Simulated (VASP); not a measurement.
# CaF2 (Fluorite): how numerical settings change the zone-centre modes, part 3 of 3

How far do the zone-centre frequencies of CaF2 (Fluorite) depend on the numerical settings? The starting structure is a measured crystal structure from the Crystallography Open Database.

VASP 6.6.1.

Results so far: reference T2g 339.8 cm⁻¹; a 6×6×6 mesh T2g 339.5 cm⁻¹; a cutoff of 400 eV T2g 345.7 cm⁻¹.

## (5) Modes with a 14×14×14 mesh

Level of this step: LDA; plane waves and PAW (Ca_sv, F) (VASP).

Against step 2 the input has a 14×14×14 mesh.

The input, INCAR:

```
SYSTEM = CaF2
PREC = Accurate
ENCUT = 520
EDIFF = 1E-08
NELM = 100
ISMEAR = 0
SIGMA = 0.03
LREAL = .FALSE.
ALGO = Normal
GGA = CA
NBANDS = 18
LORBIT = 11
LWAVE = .FALSE.
LCHARG = .FALSE.
KPAR = 4
IBRION = 8
LEPSILON = .TRUE.
ISIF = 2
```

The input, POSCAR:

```
CaF2
1.0
    0.0000000000      2.6682843244      2.6682843244
    2.6682843244      0.0000000000      2.6682843244
    2.6682843244      2.6682843244      0.0000000000
Ca F
1 2
Direct
    0.0000000000      0.0000000000      0.0000000000
    0.7500000000      0.7500000000      0.7500000000
    0.2500000000      0.2500000000      0.2500000000
```

The input, KPOINTS:

```
Automatic mesh
0
Gamma
14 14 14
0 0 0
```

The projector-augmented-wave data sets are Ca_sv and F (LDA family, release 64).

Run with:

```bash
$ mpirun -np 4 vasp_std
```

The log of the run:

```text
[... set-up lines as in an earlier step ...]
 entering main loop
       N       E                     dE             d eps       ncg     rms          rms(c)
DAV:   1     0.215172942086E+03    0.21517E+03   -0.13811E+04  3744   0.137E+03
DAV:   2    -0.965680048537E+01   -0.22483E+03   -0.21975E+03  4540   0.365E+02
DAV:   3    -0.199330498650E+02   -0.10276E+02   -0.10244E+02  4078   0.835E+01
DAV:   4    -0.202846597153E+02   -0.35161E+00   -0.35131E+00  6110   0.123E+01
[...]
DAV:  13    -0.190072016863E+02   -0.11335E-06   -0.12219E-06  4146   0.108E-02    0.222E-03
DAV:  14    -0.190072016079E+02    0.78423E-07   -0.42559E-07  4132   0.476E-03    0.285E-04
DAV:  15    -0.190072016082E+02   -0.28331E-09   -0.46820E-09  2504   0.774E-04
   1 F= -.19007202E+02 E0= -.19007202E+02  d E =-.103993E-35
 Linear response reoptimize wavefunctions to high precision
DAV:   1    -0.190072016081E+02    0.51386E-10   -0.13962E-09  3200   0.383E-04
DAV:   2    -0.190072016081E+02   -0.21828E-10   -0.41646E-10  1948   0.145E-04
 Linear response G [H, r] |phi>, progress :
  Direction:   1
[...]
RMM:  25    -0.404401113543E+00   -0.16136E-08   -0.42852E-08 16142   0.933E-05    0.193E-05
 first order change of Fermi-energy  -0.81225E-05
 force on displaced ion       1 direction 1 :  -5.720   0.000   0.000
 Born effective charge ion    1 direction 1 :   2.376   0.000   0.000
 Linear response progress:
  Degree of freedom:   2/  2
       N       E                     dE             d eps       ncg     rms          rms(c)
RMM:   1    -0.535345516083E+00   -0.53535E+00    0.48899E-01 30846   0.448E+00
RMM:   2    -0.522227880173E+00    0.13118E-01   -0.14750E-02 25805   0.929E-01    0.890E-02
RMM:   3    -0.523529440136E+00   -0.13016E-02   -0.14323E-03 31653   0.206E-01    0.459E-02
RMM:   4    -0.525174567582E+00   -0.16451E-02   -0.60754E-04 30923   0.131E-01    0.992E-03
[...]
RMM:  11    -0.525282311109E+00   -0.14650E-06   -0.93184E-08 39934   0.339E-04    0.208E-05
RMM:  12    -0.525282123532E+00    0.18758E-06    0.22886E-08 40048   0.167E-04    0.566E-06
RMM:  13    -0.525282125043E+00   -0.15109E-08   -0.63802E-08 41306   0.824E-05    0.681E-06
 first order change of Fermi-energy   0.22397E-04
 force on displaced ion       2 direction 1 :  -5.459  -0.000  -0.000
 Born effective charge ion    2 direction 1 :  -1.189   0.000   0.000
 Born effective charges drift removed
 Linear response finished
```

Elapsed: 12 min, on 4 MPI ranks of AMD EPYC 7R43, shared host; peak memory 2.7 GiB.

OUTCAR, selected parts (step 5):

```text
  Total        0.0013640      0.0013640      0.0013640     -0.0000000     -0.0000000      0.0000000
  in kB        0.0575153      0.0575153      0.0575153     -0.0000000     -0.0000000      0.0000000
  external PRESSURE =       0.0575153 kB  Pullay stress =       0.0000000 kB

 POSITION                                       TOTAL-FORCE (eV/Angst)
 -----------------------------------------------------------------------------------
      0.00000      0.00000      0.00000         0.000000     -0.000000     -0.000000
      4.00243      4.00243      4.00243        -0.000000      0.000000     -0.000000
      1.33414      1.33414      1.33414        -0.000000     -0.000000      0.000000
 -----------------------------------------------------------------------------------
    total drift:                                0.000000      0.000000      0.000000

 MACROSCOPIC STATIC DIELECTRIC TENSOR (including local field effects in DFT)
 ------------------------------------------------------
           2.359082     0.000000     0.000000
           0.000000     2.359082     0.000000
           0.000000    -0.000000     2.359082
 ------------------------------------------------------

 MACROSCOPIC STATIC DIELECTRIC TENSOR IONIC CONTRIBUTION
 ------------------------------------------------------
           4.708767    -0.000000     0.000000
          -0.000000     4.708767    -0.000000
           0.000000    -0.000000     4.708767
 ------------------------------------------------------

[... 1 part as in an earlier step ...]

[... 1 further part left out ...]
```

With a 14×14×14 mesh the modes are T2g 339.8, T1u 282.2 cm⁻¹, as with the reference.

## (6) Modes with finite displacements

Against step 2 the input has IBRION = 6, NFREE = 2, POTIM = 0.015 and no LEPSILON (also changed: NSW).

INCAR: that of step 5 with these lines changed.

```diff
@@ -15,4 +15,6 @@
 KPAR = 4
-IBRION = 8
-LEPSILON = .TRUE.
+IBRION = 6
+NFREE = 2
+POTIM = 0.015
+NSW = 1
 ISIF = 2
```

POSCAR is that of step 5.

The input, KPOINTS:

```
Automatic mesh
0
Gamma
10 10 10
0 0 0
```

Run with:

```bash
$ mpirun -np 4 vasp_std
```

The log of the run:

```text
[... set-up lines as in an earlier step ...]
 entering main loop
       N       E                     dE             d eps       ncg     rms          rms(c)
[... 15 cycles as in an earlier step ...]
   1 F= -.19007207E+02 E0= -.19007207E+02  d E =-.240562E-39
[...]
2 F= -.19006563E+02 E0= -.19006563E+02  d E =-.232860E-39
[...]
3 F= -.19006563E+02 E0= -.19006563E+02  d E =-.231854E-39
[...]
4 F= -.19006593E+02 E0= -.19006593E+02  d E =-.271852E-39
[...]
5 F= -.19006593E+02 E0= -.19006593E+02  d E =-.268116E-39
 Finite differences progress:
  Degree of freedom:   2/  2
  Displacement:        2/  2
  Total:               4/  4
```

The job ended after 66 s (4 MPI ranks; peak memory 1 GiB).

From OUTCAR (step 6):

```text
  Total        0.0052061      0.0037374      0.0037374      0.0000000     -0.0538566      0.0000000
  in kB        0.2195297      0.1575995      0.1575995      0.0000000     -2.2710316      0.0000000
  external PRESSURE =       0.1782429 kB  Pullay stress =       0.0000000 kB

 POSITION                                       TOTAL-FORCE (eV/Angst)
 -----------------------------------------------------------------------------------
      0.00000      0.00000      0.00000        -0.042829      0.000000      0.000000
      3.98743      4.00243      4.00243         0.081906      0.000000      0.000000
      1.33414      1.33414      1.33414        -0.039077     -0.000000     -0.000000
 -----------------------------------------------------------------------------------
    total drift:                                0.000007     -0.000000     -0.000001

  FREE ENERGIE OF THE ION-ELECTRON SYSTEM (eV)
  ---------------------------------------------------
  free  energy   TOTEN  =       -19.0065926494 eV

  energy  without entropy=      -19.0065926494  energy(sigma->0) =      -19.00659265

[... 2 parts as in an earlier step ...]

[... 1 further part left out ...]
[key lines of the parts left out:]
E-fermi :  -0.6927
```

The last energy, forces and stress in OUTCAR belong to the last displaced cell, not to that of POSCAR.

With finite displacements the modes are T2g 339.6, T1u 282.2 cm⁻¹; the largest shift is -0.2 cm⁻¹, in T2g, from the reference.

## (7) All runs side by side

| run | T2g | T1u | method | core minutes |
| --- | --- | --- | --- | --- |
| reference | 339.8 | 282.2 | perturbation theory | 17.9 |
| a 6×6×6 mesh | 339.5 | 282.2 | perturbation theory | 6.47 |
| a cutoff of 400 eV | 345.7 | 284.5 | perturbation theory | 19.4 |
| a 14×14×14 mesh | 339.8 | 282.2 | perturbation theory | 49.0 |
| finite displacements | 339.6 | 282.2 | finite displacements | 4.4 |

Modes are in cm⁻¹, degenerate ones as one, matched between runs by symmetry and order. A number in brackets counts the listed modes of one symmetry from the lowest. The symmetry labels come from an automatic analysis and can be wrong where levels nearly coincide. Core minutes are wall time times ranks of the run shown, on a shared host.

## (8) Outcome

```json
{"T2g, reference": "339.8 cm⁻¹", "T1u, reference": "282.2 cm⁻¹", "T2g, a 6×6×6 mesh": "339.5 cm⁻¹", "T1u, a 6×6×6 mesh": "282.2 cm⁻¹", "T2g, a cutoff of 400 eV": "345.7 cm⁻¹", "T1u, a cutoff of 400 eV": "284.5 cm⁻¹", "T2g, a 14×14×14 mesh": "339.8 cm⁻¹", "T1u, a 14×14×14 mesh": "282.2 cm⁻¹", "T2g, finite displacements": "339.6 cm⁻¹", "T1u, finite displacements": "282.2 cm⁻¹"}
```

**Reading.** The largest change comes with a cutoff of 400 eV: +5.9 cm⁻¹ in T2g. On finer settings the modes change by less than 0.1 cm⁻¹ with a 14×14×14 mesh. Other changes move the modes by more: -0.3 cm⁻¹ in T2g with a 6×6×6 mesh and +5.9 cm⁻¹ in T2g with a cutoff of 400 eV. The dielectric constants and Born charges in the logs aren't compared here; at a small gap they can be far off, and in a run without a gap they mean nothing. The frequencies are harmonic, and the splitting of polar modes by their long-range field is left out. Further runs on this material are not shown.

[Lines on the potential files, build, host, timing and source positions are cut from VASP's logs without a mark.]

[Logs are printed without paths, hosts, clocks, repeated set-up lines and the standing remarks that a program may print on its own settings, such as how far it seeks lower states.]

[Hosts, paths, dates, database ids (printed as entryN), source tags and the programs' standing remarks are cut or masked in the printed files.]
